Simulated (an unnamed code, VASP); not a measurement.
# SiOs: VASP beside the unnamed code

One calculation is typed for both programs; each brings its own data sets and cutoff. How far apart do they land? The cell is taken from a series of VASP runs on this material, whose earlier steps may have relaxed, scaled or displaced it; both programs get it as it stands.

Program: the unnamed code. Level of theory: plane waves, with VASP 6.6.1 beside it; relaxation of cell and atoms at LDA. Results are calculated unless marked as measured.

**1. The starting structure**

It takes space group Pm-3m (No. 221, cubic). Conventional cell: a = 2.925 Å, b = 2.925 Å, c = 2.925 Å, α = 90.00°, β = 90.00°, γ = 90.00°. Nearest to Os lie 8 Si at 2.53 Å. Nearest to Si lie 8 Os at 2.53 Å. Farther neighbours are not listed.

As a file:

```cif
data_structure
_symmetry_space_group_name_H-M 'Pm-3m'
_symmetry_Int_Tables_number 221
_cell_length_a 2.9250
_cell_length_b 2.9250
_cell_length_c 2.9250
_cell_angle_alpha 90.000
_cell_angle_beta 90.000
_cell_angle_gamma 90.000
_cell_volume 25.03
loop_
_atom_site_label
_atom_site_type_symbol
_atom_site_symmetry_multiplicity
_atom_site_Wyckoff_symbol
_atom_site_fract_x
_atom_site_fract_y
_atom_site_fract_z
_atom_site_occupancy
Os1 Os 1 a 0.00000 0.00000 0.00000 1
Si1 Si 1 b 0.50000 0.50000 0.50000 1
```

**2. VASP: relaxation of cell and atoms, LDA**

The relaxed volume is the usual yardstick between codes: its relative difference is about their pressure difference at one cell divided by the bulk modulus.

Lines of VASP's logs that name or quote its potential files are left out.

Input file INCAR:

```
SYSTEM = SiOs
PREC = Accurate
ENCUT = 450
EDIFF = 1E-06
NELM = 100
ISMEAR = 0
SIGMA = 0.05
LREAL = .FALSE.
ALGO = Normal
GGA = CA
NBANDS = 12
LASPH = .TRUE.
LORBIT = 11
LWAVE = .FALSE.
LCHARG = .FALSE.
KPAR = 4
IBRION = 2
NSW = 50
ISIF = 3
EDIFFG = -0.006
```

Input file POSCAR:

```
SiOs
1.0
    2.9250222640      0.0000000000      0.0000000000
    0.0000000000      2.9250222640      0.0000000000
    0.0000000000      0.0000000000      2.9250222640
Os Si
1 1
Direct
    0.0000000000      0.0000000000      0.0000000000
    0.5000000000      0.5000000000      0.5000000000
```

Input file KPOINTS:

```
Automatic mesh
0
Gamma
12 12 12
0 0 0
```

PAW data sets: Os and Si (LDA family, release 64).

Started as:

```bash
$ mpirun -np 4 vasp_std
```

Numbers of over 12 decimals in the logs are rounded to 6 here.

Output:

```text
[banner, memory and clock lines left out]
running    4 mpi-ranks, on    1 nodes
 distrk:  each k-point on    1 cores,    4 groups
 distr:  one band on    1 cores,    1 groups

 POSCAR found type information on POSCAR OsSi
 POSCAR found :  2 types and       2 ions
 LDA part: xc-table for (Slater(with rela. corr.)+CA(PZ))
 , standard interpolation
 POSCAR, INCAR and KPOINTS ok, starting setup
 FFT: planning ... GRIDC
 FFT: planning ... GRID_SOFT
 FFT: planning ... GRID
 WAVECAR not read
 entering main loop
       N       E                     dE             d eps       ncg     rms          rms(c)
DAV:   1     0.351672484188E+02    0.35167E+02   -0.52286E+03  2176   0.802E+02
DAV:   2    -0.181896580252E+02   -0.53357E+02   -0.48122E+02  2196   0.212E+02
DAV:   3    -0.202989855490E+02   -0.21093E+01   -0.20692E+01  2500   0.344E+01
DAV:   4    -0.203163908500E+02   -0.17405E-01   -0.17395E-01  2312   0.350E+00
DAV:   5    -0.203165447773E+02   -0.15393E-03   -0.15392E-03  2480   0.317E-01    0.283E+01
DAV:   6    -0.195602428476E+02    0.75630E+00   -0.26332E+00  2748   0.122E+01    0.967E+00
DAV:   7    -0.194614549024E+02    0.98788E-01   -0.17790E-01  2232   0.304E+00    0.614E+00
DAV:   8    -0.194348073562E+02    0.26648E-01   -0.37278E-02  2308   0.133E+00    0.433E-01
DAV:   9    -0.194345317328E+02    0.27562E-03   -0.18227E-03  2136   0.256E-01    0.262E-01
DAV:  10    -0.194344872170E+02    0.44516E-04   -0.12742E-04  2384   0.100E-01    0.269E-02
DAV:  11    -0.194344826098E+02    0.46072E-05   -0.44181E-06  2236   0.175E-02    0.126E-02
DAV:  12    -0.194344824306E+02    0.17921E-06   -0.10480E-07  1280   0.229E-03
   1 F= -.19434482E+02 E0= -.19434308E+02  d E =-.194345E+02
 curvature:   0.00 expect dE= 0.000E+00 dE for cont linesearch  0.000E+00
 trial: gam= 0.00000 g(F)=  0.000E+00 g(S)=  0.257E-05 ort = 0.000E+00 (trialstep = 0.100E+01)
 search vector abs. value=  0.257E-05
 reached required accuracy - stopping structural energy minimisation
```

OUTCAR, selected parts (step 2):

```text
ion  position               nearest neighbor table
   1  0.000  0.000  0.000-   2 2.53   2 2.53   2 2.53   2 2.53   2 2.53   2 2.53   2 2.53   2 2.53

  LATTYP: Found a simple cubic cell.
 ALAT       =     2.9250222640

 Subroutine GETGRP returns: Found 48 space group operations
 (whereof 48 operations were pure point group operations)

The static configuration has the point symmetry O_h .

 Found     84 irreducible k-points:

   k-points           NKPTS =     84   k-points in BZ     NKDIM =     84   number of bands    NBANDS=     12

   dimension x,y,z NGX =    20 NGY =   20 NGZ =   20
   dimension x,y,z NGXF=    40 NGYF=   40 NGZF=   40

   ENCUT  =  450.0 eV  33.07 Ry    5.75 a.u.   5.06  5.06  5.06*2*pi/ulx,y,z

   NELECT =      12.0000    total number of electrons

 k-points in reciprocal lattice and weights: Automatic mesh
   0.00000000  0.00000000  0.00000000       0.001
   0.08333333  0.00000000  0.00000000       0.003
   0.16666667  0.00000000  0.00000000       0.003
   0.25000000  0.00000000  0.00000000       0.003
   0.33333333  0.00000000  0.00000000       0.003
   0.41666667  0.00000000  0.00000000       0.003
   0.50000000  0.00000000  0.00000000       0.002
   0.08333333  0.08333333  0.00000000       0.007
   0.16666667  0.08333333  0.00000000       0.014
[...]
0.50000000  0.50000000  0.41666667       0.003
   0.50000000  0.50000000  0.50000000       0.001

 average (electrostatic) potential at core
       1 -41.0712       2 -80.1794

 E-fermi :  11.4569

 k-point     1 :       0.0000    0.0000    0.0000
  band No.  band energies     occupation
    ...
      2       5.7602      2.00000
      3       5.7602      2.00000
      4      10.9076      2.00000
      5      10.9076      2.00000
      6      10.9076      2.00000
      7      13.7436      0.00000
      8      13.7436      0.00000
      9      13.7436      0.00000
     10      20.9914      0.00000
     11      21.5252      0.00000
    ...

 k-point     2 :       0.0833    0.0000    0.0000
  band No.  band energies     occupation
    ...
      2       5.7813      2.00000
      3       5.8209      2.00000
      4      10.4996      2.00000
      5      10.4996      2.00000
      6      10.9360      2.00000
      7      13.2443      0.00000
      8      14.2424      0.00000
      9      14.2424      0.00000
     10      21.0610      0.00000
     11      21.2504      0.00000
    ...

 k-point     3 :       0.1667    0.0000    0.0000
  band No.  band energies     occupation
    ...
      2       5.7297      2.00000
      3       5.9937      2.00000
      4       9.7224      2.00000
      5       9.7224      2.00000
      6      11.0151      2.00000
      7      12.3550      0.00000
      8      15.2993      0.00000
      9      15.2993      0.00000
     10      19.9764      0.00000
     11      21.4175      0.00000
    ...

  Total       -0.0059597     -0.0059597     -0.0059597      0.0000000      0.0000000     -0.0000000
  in kB       -0.3815481     -0.3815481     -0.3815481      0.0000000      0.0000000     -0.0000000
  external PRESSURE =      -0.3815481 kB  Pullay stress =       0.0000000 kB

  energy-cutoff  :      450.00
  volume of cell :       25.03
      direct lattice vectors                 reciprocal lattice vectors
     2.925022264  0.000000000  0.000000000     0.341877740  0.000000000  0.000000000
     0.000000000  2.925022264  0.000000000     0.000000000  0.341877740  0.000000000
     0.000000000  0.000000000  2.925022264     0.000000000  0.000000000  0.341877740

 POSITION                                       TOTAL-FORCE (eV/Angst)
 -----------------------------------------------------------------------------------
      0.00000      0.00000      0.00000         0.000000      0.000000      0.000000
      1.46251      1.46251      1.46251         0.000000      0.000000      0.000000
 -----------------------------------------------------------------------------------
    total drift:                                0.000000      0.000000     -0.000000

  FREE ENERGIE OF THE ION-ELECTRON SYSTEM (eV)
  ---------------------------------------------------
  free  energy   TOTEN  =       -19.4344824306 eV

  energy  without entropy=      -19.4341329126  energy(sigma->0) =      -19.43430767

 reached required accuracy - stopping structural energy minimisation

 total charge
# of ion       s       p       d       tot
------------------------------------------
    1        0.594   0.725   6.558   7.877
    2        0.723   0.876   0.000   1.599
--------------------------------------------------
tot          1.317   1.602   6.558   9.477

[... 3 further parts left out ...]
```

**3. The unnamed code: relaxation of cell and atoms, LDA**

The unnamed code runs on its default PAW (the set named soft_2) files.

The same cell, functional (in two slightly different forms), mesh and smearing now go to the unnamed code, which takes its cutoff from its data sets.

Input file input.yaml:

```yaml
crystal:
  lattice:
    - [2.925022264, 0.0, 0.0]
    - [0.0, 2.925022264, 0.0]
    - [0.0, 0.0, 2.925022264]
  atoms:
    - { symbol: Os, position: [0.0, 0.0, 0.0] }
    - { symbol: Si, position: [0.5, 0.5, 0.5] }
hamiltonian:
  xc: lda
  pseudopotentials: { kind: paw }
kpoints:
  mp_grid: { grid: [12, 12, 12] }
scf:
  occupations: { method: gaussian, width: 0.05 }
relax:
  f_tol: 0.01
  max_steps: 60
  cell: { stress_tol: 0.05 }
output:
  forces: true
  stress: true
```

Started as:

```bash
$ dft run input.yaml --threads 4 --pin off --max-ram 9216MiB --backend cpu --events-out ev --progress --plain --runs-dir out
```

Output:

```text
Engine: dft, aarch64-unknown-linux-gnu
Pseudopotentials: kind: paw
Pseudopotential: Os, paw, valence charge 16, recommended cutoff 420 eV (normal), Os.paw
Pseudopotential: Si, paw, valence charge 4, recommended cutoff 420 eV (normal), Si.paw
Functional definition: SPW92
  exchange = slater_x
  correlation = pw_c
Crystal: 2 atoms, lattice volume = 25.026 Å³
Basis set: ecut = 420 eV, 461 PW (Γ)
Bands: 14, of which v1, the nominal top of the filled ones, is band 10 counted from 1 (9 counted from 0)
Symmetry: 48 space group operations
Space group: Pm-3m (ITA 221), of the structure as read, at distance tolerance 2.9e-5 Å
k-points: 84 of 1728
Non-local potential: Os, projectors of the file, l = 0: 3, l = 1: 2, l = 2: 2, l = 3: 1
Non-local potential: Si, projectors of the file, l = 0: 2, l = 1: 2, l = 2: 2
PAW form: soft (Blöchl's): semilocal exchange-correlation on the pseudo side does not see the compensation charge
PAW frozen core: Os, regenerated for the run's functional, and the local potential with it (the file was generated under x = pbe(κ = 0.804, μ = 0.219515), c = pbe(β = 0.066725))
PAW frozen core: Si, regenerated for the run's functional, and the local potential with it (the file was generated under x = pbe(κ = 0.804, μ = 0.219515), c = pbe(β = 0.066725))
PAW one-centre angular grid: Os, 590 points (default); XC on 64 Gauss nodes
PAW one-centre angular grid: Si, 110 points (default); XC on 64 Gauss nodes
Initial density: superposition of atomic densities (neutral atoms: chi_scale 0, normalization atom), corrected by the library's trained network
Initial wavefunctions: pseudopotential atomic-orbital guess
Functional: x = slater, c = lda
SCF iter   1: F=—  HF=-11727.938765 eV  |F-HF|=—  |Δ(HF+E_count)|=         —  Δρ=8.57e-3  dr2=2.46e-2  ethr=1.77e-3  ⟨swp⟩=5.1  Hψ=6257  notcnv=0
preconditioner: auto → none  [metal: Δε(μ)=0.044 eV  Ē_g=9.491 eV  σ=0.050 eV  W_gap=0.46  n_scr=6 (ndim 8)  ℏωp=25.7 eV  f_vac=0.000  D(μ)=0.54/eV (n_scr^D=0)  sad-step TF]
SCF iter   2: F=—  HF=-11727.935644 eV  |F-HF|=—  |Δ(HF+E_count)|=   3.12e-3  Δρ=5.84e-3  dr2=1.30e-2  ethr=1.23e-4  ⟨swp⟩=1.0  Hψ=1848  notcnv=0
SCF iter   3: F=—  HF=-11727.932130 eV  |F-HF|=—  |Δ(HF+E_count)|=   3.51e-3  Δρ=6.65e-4  dr2=2.45e-5  ethr=6.51e-5  ⟨swp⟩=2.1  Hψ=1944  notcnv=0
SCF iter   4: F=—  HF=-11727.932118 eV  |F-HF|=—  |Δ(HF+E_count)|=   1.14e-5  Δρ=9.68e-5  dr2=3.05e-6  ethr=1.22e-7  ⟨swp⟩=2.5  Hψ=1909  notcnv=0
iter 5 did not close the SCF: its close was put off for the readings that it lacked (scf_convergence_deferred on its scf_iter line)
SCF iter   5: F=-11727.932118 eV  HF=-11727.932118 eV  |F-HF|=4.18e-9  |Δ(HF+E_count)|=   7.79e-7  Δρ=1.01e-5  dr2=1.26e-8  ethr=1.53e-8  ⟨swp⟩=2.5  Hψ=1730  notcnv=0
SCF iter   6: F=-11727.932118 eV  HF=-11727.932118 eV  |F-HF|=6.00e-11  |Δ(HF+E_count)|=   1.68e-9  Δρ=1.86e-6  dr2=3.07e-10  ethr=6.28e-11  ⟨swp⟩=1.5  Hψ=3765  notcnv=0
SCF 1 converged in 6 iterations: F = -11727.932118 eV  dr2 = 3.07e-10
  greatest PAW one-centre occupation: 1.000 electrons in one spin orbital (limit 2), on the Os atom at site 0 (counted from 0), in its partial waves of l = 0
relax step   1: F+E_penalty+E_count = -11727.93211750 eV  Δ(F+E_penalty+E_count) = +0.000e0 eV  max|allowed force component| = 5.588e-31 eV/Å  Δτ_max = 0.0000 Å  P = -1.707 GPa  Ω = 25.026 Å³  (6 SCF iters, dr2 threshold 1.00e-7 eV, accepted)
[...]
relax step   2: F+E_penalty+E_count = -11727.93279620 eV  Δ(F+E_penalty+E_count) = -6.787e-4 eV  max|allowed force component| = 4.109e-32 eV/Å  Δτ_max = 0.0000 Å  P = +0.694 GPa  Ω = 24.837 Å³  energy of the carried Pulay correction = +7.050e-5 eV  (6 SCF iters, dr2 threshold 2.00e-7 eV, accepted)
[...]
relax step   3: F+E_penalty+E_count = -11727.93289223 eV  Δ(F+E_penalty+E_count) = -9.603e-5 eV  max|allowed force component| = 3.616e-31 eV/Å  Δτ_max = 0.0000 Å  P = -0.006 GPa  Ω = 24.891 Å³  energy of the carried Pulay correction = +5.019e-5 eV  (6 SCF iters, dr2 threshold 2.00e-7 eV, accepted)
[...]
relax step   4: F+E_penalty+E_count = -11727.93284355 eV  Δ(F+E_penalty+E_count) = +4.868e-5 eV  max|allowed force component| = 4.355e-31 eV/Å  Δτ_max = 0.0000 Å  P = -0.007 GPa  Ω = 24.891 Å³  stress off target by 6.89e-3 GPa  SCF on the basis re-selected at this cell (its energy is not comparable with the rows above)  (7 SCF iters)
basis re-selected at this cell: Δ(F+E_penalty+E_count) = +4.868e-5 eV, ΔP = -0.000 GPa vs the last step (what re-selecting the basis moved, of the pressure what is left beyond the Pulay correction that the steps carried, after the strain that the cell walked since its last selection, with what the two solves' SCF thresholds leave and, on support functions, any second-order correction that the steps lacked; it is no m [...]
SCF converged after 7 iterations
Free energy (F): -11727.932844 eV
Harris-Foulkes:  -11727.932844 eV  (|F-HF|=3.64e-12)
Internal energy: -11727.932458 eV  (E = F + TS)
E sigma→0 (E₀):  -11727.932651 eV
Entropy (-TS):   -0.000385 eV (-0.193 meV/atom)
Fermi energy:    20.901314 eV
--- Per-component energies (eV) ---
  E_band       = -88.305122
  E_kinetic    = 614.262343
  E_local      = -1139.998762  (includes V_loc(G=0)·N_el)
  E_nonlocal   = 30.438385
  E_hartree    = 481.671477
  E_xc         = -324.159495
  E_vxc        = -336.640301  (∫ρ·V_xc dr)
  E_paw        = -9234.432574  (= ΣΔE_a)
  E_vpaw       = -219.709657  (= ΣTr[D̂ρ^β])
  E_aug_tail   = -0.000084  (compensation charges beyond the density's cutoff)
  E_ewald      = -2156.160812
  E_core_change = 0.447065  (= ΣΔE_core)
  E_smearing   = -0.000385  (= −TS)
  E_closure    = -0.000000  (closes the sum)
  Σ components = -11727.932844   (vs F -11727.932844, Δ=0.00e0)
--- Forces (eV/Å), atoms counted from 1 ---
  atom   1  Os    -0.00000000    -0.00000000     0.00000000
  atom   2  Si     0.00000000    -0.00000000    -0.00000000
  max |Σ_I F_I| component: 3.45e-31 eV/Å
--- Stress (GPa, compression-positive) ---
       -0.006889      -0.000000       0.000000
       -0.000000      -0.006889      -0.000000
        0.000000      -0.000000      -0.006889
  P = ⅓ Tr σ = -0.0069 GPa (-0.069 kbar)
--- Relaxed structure (3 steps of the walk, 3 accepted, 1 SCFs on fresh bases) ---
  F+E_penalty+E_count = -11727.93284355 eV   max|allowed force component| = 4.355e-31 eV/Å   (the final SCF, on the basis selected at the relaxed cell)
  cell:  # Å, volume = 24.8910 Å³
    - [2.919760, 0, 0]
    - [0, 2.919760, 0.0]
    - [0, 0.0, 2.919760]
  atoms:
    - { symbol: Os, position: [0, 0, 0] }
    - { symbol: Si, position: [0.500000, 0.500000, 0.500000] }
```

The job ended after 1.4 s (4 threads of Arm Neoverse V2, shared host; peak memory 0.32 GiB).

**4. Differences**

Known differences besides the potentials themselves: the two LDA forms differ slightly; both relaxations stop at a tolerance, which leaves soft axes loose, and VASP keeps its plane-wave basis; the data sets hold 20 valence electrons in the unnamed code (default PAW (the set named soft_2) files) and 12 in VASP; the cutoff is 420 eV in the unnamed code and 450 eV in VASP; VASP's log shows a relativistic correction to its local exchange, the unnamed code's none; the unnamed code adds a Pulay correction to the stress that steers its cell, VASP none. Total energies have different zeros and are not compared.

Both answers:

| quantity | unnamed code | VASP | difference |
| --- | --- | --- | --- |
| volume (Å³) | 24.89 | 25.03 | -0.54 % |
| edge a after relaxation, in the typed setting (Å) | 2.920 | 2.925 | -0.18 % |

The walks stopped with -0.01 GPa left in the unnamed code and -0.04 GPa in VASP; each walk ends within a tolerance, so the volume difference is uncertain by about these residues over the bulk modulus, most in soft cells.

**5. Outcome**

- difference in volume (relaxation of cell and atoms, LDA): -0.54 %

In words: The difference in volume is -0.54 % (relaxation of cell and atoms, LDA), within the 1.2 % picked in this series as the mark of a large difference, as far as the stopping tolerances let one tell. How closely two codes agree says nothing of how well the functional describes the real material.

[Lines on the potential files, build, host, timing and source positions are cut from VASP's logs without a mark.]

[Logs are printed without paths, hosts, clocks, repeated set-up lines and the standing remarks that a program may print on its own settings, such as how far it seeks lower states.]

[Hosts, paths, dates, database ids (printed as entryN), source tags and the programs' standing remarks are cut or masked in the printed files.]
